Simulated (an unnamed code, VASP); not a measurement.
# CO2 in two plane-wave programs, part 2 of 2

One calculation is typed for both programs; each brings its own data sets. How far apart do they land? Of the first pair: The structure shown is the start of the unnamed-code relaxation below; VASP solves that cell, so the two are compared at the walk's first step.

VASP 6.6.1 and the unnamed code.

So far. Step 3 (VASP: single point, LDA, start cell, pair 1): The run ends at a pressure of -2.34 GPa, with forces up to 0.11 eV/Å.

### 6. VASP: single point, LDA, cell relaxed in part, pair 2

Level of this step: LDA; plane waves and PAW (C, O) (VASP).

The same cell, functional (in two slightly different forms) and mesh now go to VASP, with its own data sets.

File INCAR:

```
SYSTEM = CO2
PREC = Accurate
ENCUT = 600
EDIFF = 1E-06
NELM = 120
ISMEAR = 0
SIGMA = 0.01
LREAL = .FALSE.
ALGO = Normal
GGA = PW92
NBANDS = 22
LORBIT = 11
LWAVE = .FALSE.
LCHARG = .FALSE.
ISIF = 2
LASPH = .TRUE.
GGA_COMPAT = .FALSE.
EFERMI = MIDGAP
KPAR = 2
```

File POSCAR:

```
CO2
1.0
   -1.9472565228      1.9472565228      2.9516678539
    1.9472565228     -1.9472565228      2.9516678539
    1.9472565228      1.9472565228     -2.9516678539
C O
2 4
Direct
    0.7500000000      0.2500000000      0.5000000000
    0.0000000000      0.0000000000      0.0000000000
    0.7085499806      0.1250000000      0.0835499806
    0.0414500194      0.6250000000      0.9164500194
    0.3750000000      0.2914500194      0.4164500194
    0.8750000000      0.9585499806      0.5835499806
```

File KPOINTS:

```
Automatic mesh
0
Gamma
8 8 8
0 0 0
```

The projector-augmented-wave data sets are C and O (LDA family, release 64).

On the command line:

```bash
$ mpirun -np 2 vasp_std
```

Numbers of over 12 decimals in the logs are rounded to 6 here.

The log of the run:

```text
[banner, memory and clock lines left out]
running    2 mpi-ranks, on    1 nodes
[...]
[... a notice as in an earlier step ...]

 LDA part: xc-table for (Slater(with rela. corr.)+PW92), standard interpolation
 POSCAR, INCAR and KPOINTS ok, starting setup
[...]
entering main loop
       N       E                     dE             d eps       ncg     rms          rms(c)
DAV:   1     0.179710629321E+03    0.17971E+03   -0.20697E+04  2596   0.163E+03
DAV:   2    -0.443128679892E+02   -0.22402E+03   -0.21579E+03  3442   0.341E+02
DAV:   3    -0.523471995799E+02   -0.80343E+01   -0.79963E+01  3304   0.664E+01
DAV:   4    -0.524221297272E+02   -0.74930E-01   -0.74853E-01  3234   0.723E+00
[...]
DAV:  11    -0.491992395272E+02    0.39809E-04   -0.15113E-04  3220   0.949E-02    0.185E-02
DAV:  12    -0.491992396249E+02   -0.97686E-07   -0.12690E-05  3196   0.285E-02    0.340E-03
DAV:  13    -0.491992396153E+02    0.95347E-08   -0.17977E-06  2136   0.983E-03
   1 F= -.49199240E+02 E0= -.49199240E+02  d E =0.000000E+00
```

From OUTCAR (step 6):

```text
  Total       -0.2045267     -0.2045267     -0.2856179      0.0000000     -0.0000000      0.0000000
  in kB       -7.3195891     -7.3195891    -10.2216783      0.0000000     -0.0000000      0.0000000
  external PRESSURE =      -8.2869522 kB  Pullay stress =       0.0000000 kB

 POSITION                                       TOTAL-FORCE (eV/Angst)
 -----------------------------------------------------------------------------------
      0.00000      1.94726      1.47583         0.000000     -0.000000      0.000000
      0.00000      0.00000      0.00000         0.000000      0.000000     -0.000000
     -0.97363      1.29901      2.21375         0.000000     -0.106924      0.000000
      2.92088      0.64824     -0.73792         0.000000      0.106924      0.000000
      0.64824      0.97363      0.73792         0.106924      0.000000      0.000000
      1.29901      0.97363      3.68958        -0.106924     -0.000000      0.000000
 -----------------------------------------------------------------------------------
    total drift:                               -0.000002     -0.000002     -0.000003

  FREE ENERGIE OF THE ION-ELECTRON SYSTEM (eV)
  ---------------------------------------------------
  free  energy   TOTEN  =       -49.1992396153 eV

  energy  without entropy=      -49.1992396153  energy(sigma->0) =      -49.19923962

[... 1 part as in an earlier step ...]

[... 2 further parts left out ...]
[key lines of the parts left out:]
E-fermi :   6.2434
```

The run ends at a pressure of -0.83 GPa, with forces up to 0.11 eV/Å.

### 7. Differences

What differs besides the data sets and the points named for the pairs above, as far as they apply: the cutoff is 420 eV in the unnamed code and 600 eV in VASP; the unnamed code's pressure holds a Pulay correction, VASP's none. Total energies have different zeros and are not compared.

The two programs side by side:

| quantity | unnamed code | VASP | difference |
| --- | --- | --- | --- |
| pressure (GPa) | -2.21 | -0.83 | -1.38 |
| gap on the k mesh (eV) | 7.595 | 7.518 | +0.077 |

Forces (eV/Å; atoms numbered as in POSCAR):

| atom | unnamed code x, y, z | VASP x, y, z |
| --- | --- | --- |
| C1 | 0.000, 0.000, 0.000 | 0.000, 0.000, 0.000 |
| C2 | 0.000, 0.000, 0.000 | 0.000, 0.000, 0.000 |
| O3 | 0.000, 0.000, 0.000 | 0.000, -0.107, 0.000 |
| O4 | 0.000, 0.000, 0.000 | 0.000, 0.107, 0.000 |
| O5 | 0.000, 0.000, 0.000 | 0.107, 0.000, 0.000 |
| O6 | 0.000, 0.000, 0.000 | -0.107, 0.000, 0.000 |

The forces differ by 50 meV/Å r.m.s., where the r.m.s. force is 0.000 eV/Å in the unnamed code and 0.050 eV/Å in VASP: the atoms lie near their places of rest in the unnamed code, so a percentage would say little (all taken over all components). A gap on the mesh is an upper bound, since the band edges may lie between its points.

### 8. The unnamed code: relaxation, LDA

This run makes the geometry at which the two programs are then compared. The cell compared in this pair holds 43.45 Å³, against 44.77 Å³ for the pair before.

The structure compared here is the end of the unnamed-code relaxation.

File input.yaml:

```yaml
crystal:
  lattice:
    - [-1.9245244016, 1.9245244016, 2.9324942167]
    - [1.9245244016, -1.9245244016, 2.9324942167]
    - [1.9245244016, 1.9245244016, -2.9324942167]
  atoms:
    - { symbol: C, position: [0.75, 0.25, 0.5] }
    - { symbol: C, position: [0.0, 0.0, 0.0] }
    - { symbol: O, position: [0.7059045224, 0.125, 0.0809045224] }
    - { symbol: O, position: [0.0440954776, 0.625, 0.9190954776] }
    - { symbol: O, position: [0.375, 0.2940954776, 0.4190954776] }
    - { symbol: O, position: [0.875, 0.9559045224, 0.5809045224] }
kpoints:
  mp_grid: { grid: [8, 8, 8] }
hamiltonian:
  xc: lda
scf:
  occupations: { method: fixed }
output:
  forces: true
  stress: true
  eigenvalues: true
relax:
  adjacent_minimum: "off"
  f_tol: 0.001
  max_steps: 60
  cell: { stress_tol: 0.01, fix: [volume] }
```

On the command line:

```bash
$ dft run input.yaml --threads 8 --pin off --max-ram 14336MiB --backend cpu --events-out ev --progress --plain --runs-dir out
```

The log of the run:

```text
[...]
Crystal: 6 atoms, lattice volume = 43.445 Å³
Basis set: ecut = 420 eV, 853 PW (Γ)
Bands: 22, of which v1, the nominal top of the filled ones, is band 16 counted from 1 (15 counted from 0)
Symmetry: 8 space group operations
[...]
k-points: 59 of 512 (time reversal used)
[...]
cell:  # Å, volume = 43.4454 Å³
    - [-1.920989, 1.920989, 2.943299]
    - [1.920989, -1.920989, 2.943299]
    - [1.920989, 1.920989, -2.943299]
  atoms:
    - { symbol: C, position: [0.75, 0.250000, 0.5] }
    - { symbol: C, position: [0, 0, 0] }
    - { symbol: O, position: [0.703226, 0.125000, 0.078226] }
    - { symbol: O, position: [0.046774, 0.625000, 0.921774] }
    - { symbol: O, position: [0.375, 0.296774, 0.421774] }
    - { symbol: O, position: [0.875000, 0.953226, 0.578226] }
[key lines of the parts left out:]
SCF converged after 4 iterations
Free energy (F): -2703.090395 eV
Fermi energy:    5.792747 eV
P = ⅓ Tr σ = 2.3675 GPa (23.675 kbar)
```

The job ended after 6.2 s (8 threads of Intel Xeon 6975P-C (Granite Rapids), shared host; peak memory 0.53 GiB).

### 9. VASP: single point, LDA, cell relaxed in part, pair 3

The same cell, functional (in two slightly different forms) and mesh now go to VASP, with its own data sets.

INCAR is that of step 6.

File POSCAR:

```
CO2
1.0
   -1.9209887298      1.9209887298      2.9432989430
    1.9209887298     -1.9209887298      2.9432989430
    1.9209887298      1.9209887298     -2.9432989430
C O
2 4
Direct
    0.7500000000      0.2500000000      0.5000000000
    0.0000000000      0.0000000000      0.0000000000
    0.7032256337      0.1250000000      0.0782256337
    0.0467743663      0.6250000000      0.9217743663
    0.3750000000      0.2967743663      0.4217743663
    0.8750000000      0.9532256337      0.5782256337
```

KPOINTS is that of step 6.

On the command line:

```bash
$ mpirun -np 2 vasp_std
```

The log of the run:

```text
[... set-up lines as in an earlier step ...]
 entering main loop
       N       E                     dE             d eps       ncg     rms          rms(c)
DAV:   1     0.178958807424E+03    0.17896E+03   -0.20803E+04  2596   0.164E+03
DAV:   2    -0.439656885478E+02   -0.22292E+03   -0.21555E+03  3392   0.342E+02
DAV:   3    -0.523369355141E+02   -0.83712E+01   -0.83308E+01  3304   0.677E+01
DAV:   4    -0.524208911937E+02   -0.83956E-01   -0.83835E-01  3202   0.754E+00
[...]
DAV:  11    -0.491867537926E+02    0.39797E-04   -0.14317E-04  3208   0.930E-02    0.183E-02
DAV:  12    -0.491867539614E+02   -0.16888E-06   -0.12319E-05  3184   0.282E-02    0.350E-03
DAV:  13    -0.491867539436E+02    0.17822E-07   -0.18769E-06  2176   0.101E-02
   1 F= -.49186754E+02 E0= -.49186754E+02  d E =0.000000E+00
```

OUTCAR, selected parts (step 9):

```text
  Total        1.0686020      1.0686020      0.9913932      0.0000000      0.0000000      0.0000000
  in kB       39.4078351     39.4078351     36.5605339      0.0000000      0.0000000      0.0000000
  external PRESSURE =      38.4587347 kB  Pullay stress =       0.0000000 kB

 POSITION                                       TOTAL-FORCE (eV/Angst)
 -----------------------------------------------------------------------------------
     -0.00000      1.92099      1.47165         0.000000     -0.000000      0.000000
      0.00000      0.00000      0.00000         0.000000     -0.000000      0.000000
     -0.96049      1.26104      2.20747         0.000000     -0.113929      0.000000
      2.88148      0.65995     -0.73582         0.000000      0.113929      0.000000
      0.65995      0.96049      0.73582         0.113929     -0.000000      0.000000
      1.26104      0.96049      3.67912        -0.113929     -0.000000      0.000000
 -----------------------------------------------------------------------------------
    total drift:                               -0.000002     -0.000002     -0.000001

  FREE ENERGIE OF THE ION-ELECTRON SYSTEM (eV)
  ---------------------------------------------------
  free  energy   TOTEN  =       -49.1867539436 eV

  energy  without entropy=      -49.1867539436  energy(sigma->0) =      -49.18675394

[... 1 part as in an earlier step ...]

[... 2 further parts left out ...]
[key lines of the parts left out:]
E-fermi :   6.5955
```

The run ends at a pressure of 3.85 GPa, with forces up to 0.11 eV/Å.

### 10. Comparison

Both answers:

| quantity | unnamed code | VASP | difference |
| --- | --- | --- | --- |
| pressure (GPa) | 2.37 | 3.85 | -1.48 |
| gap on the k mesh (eV) | 7.603 | 7.523 | +0.080 |

Forces (eV/Å; atoms numbered as in POSCAR):

| atom | unnamed code x, y, z | VASP x, y, z |
| --- | --- | --- |
| C1 | 0.000, 0.000, 0.000 | 0.000, 0.000, 0.000 |
| C2 | 0.000, 0.000, 0.000 | 0.000, 0.000, 0.000 |
| O3 | 0.000, 0.000, 0.000 | 0.000, -0.114, 0.000 |
| O4 | 0.000, 0.000, 0.000 | 0.000, 0.114, 0.000 |
| O5 | 0.000, 0.000, 0.000 | 0.114, 0.000, 0.000 |
| O6 | 0.000, 0.000, 0.000 | -0.114, 0.000, 0.000 |

The forces differ by 54 meV/Å r.m.s., where the r.m.s. force is 0.000 eV/Å in the unnamed code and 0.054 eV/Å in VASP: the atoms lie near their places of rest in the unnamed code, so a percentage would say little (all taken over all components). A gap on the mesh is an upper bound, since the band edges may lie between its points.

### 11. Outcome

```json
{"r.m.s. force difference (single point, LDA, start cell, pair 1)": "54 meV/Å", "r.m.s. force difference (single point, LDA, cell relaxed in part, pair 2)": "50 meV/Å", "difference in pressure (single point, LDA, cell relaxed in part, pair 2)": "-1.4 GPa", "difference in gap on the k mesh (single point, LDA, cell relaxed in part, pair 2)": "0.077 eV", "r.m.s. force difference (single point, LDA, cell relaxed in part, pair 3)": "54 meV/Å", "difference in pressure (single point, LDA, cell relaxed in part, pair 3)": "-1.5 GPa", "difference in gap on the k mesh (single point, LDA, cell relaxed in part, pair 3)": "0.080 eV"}
```

What this shows: The r.m.s. force difference is 54 meV/Å (single point, LDA, start cell, pair 1), beyond the 12 meV/Å picked in this series as the mark of a large difference. What causes the difference of the single point, LDA, start cell, pair 1 pair stays open here. By the marks of this series, far apart in the single point, LDA, cell relaxed in part, pair 2 pair: the r.m.s. force difference, 50 meV/Å and the difference in pressure, -1.4 GPa. What causes the difference of the single point, LDA, cell relaxed in part, pair 2 pair stays open here. By the marks of this series, far apart in the single point, LDA, cell relaxed in part, pair 3 pair: the r.m.s. force difference, 54 meV/Å, the difference in pressure, -1.5 GPa and the difference in gap on the k mesh, 0.080 eV. What causes the difference of the single point, LDA, cell relaxed in part, pair 3 pair stays open here. 3 further pairs of this series are not shown here. Such differences can come from data sets, numerical settings and the points named under the comparisons, not from the functional's error against experiment.

[Lines on the potential files, build, host, timing and source positions are cut from VASP's logs without a mark.]

[Logs are printed without paths, hosts, clocks, repeated set-up lines and the standing remarks that a program may print on its own settings, such as how far it seeks lower states.]

[Hosts, paths, dates, database ids (printed as entryN), source tags and the programs' standing remarks are cut or masked in the printed files.]

[VASP runs that did not converge can be left out without a line of their own.]
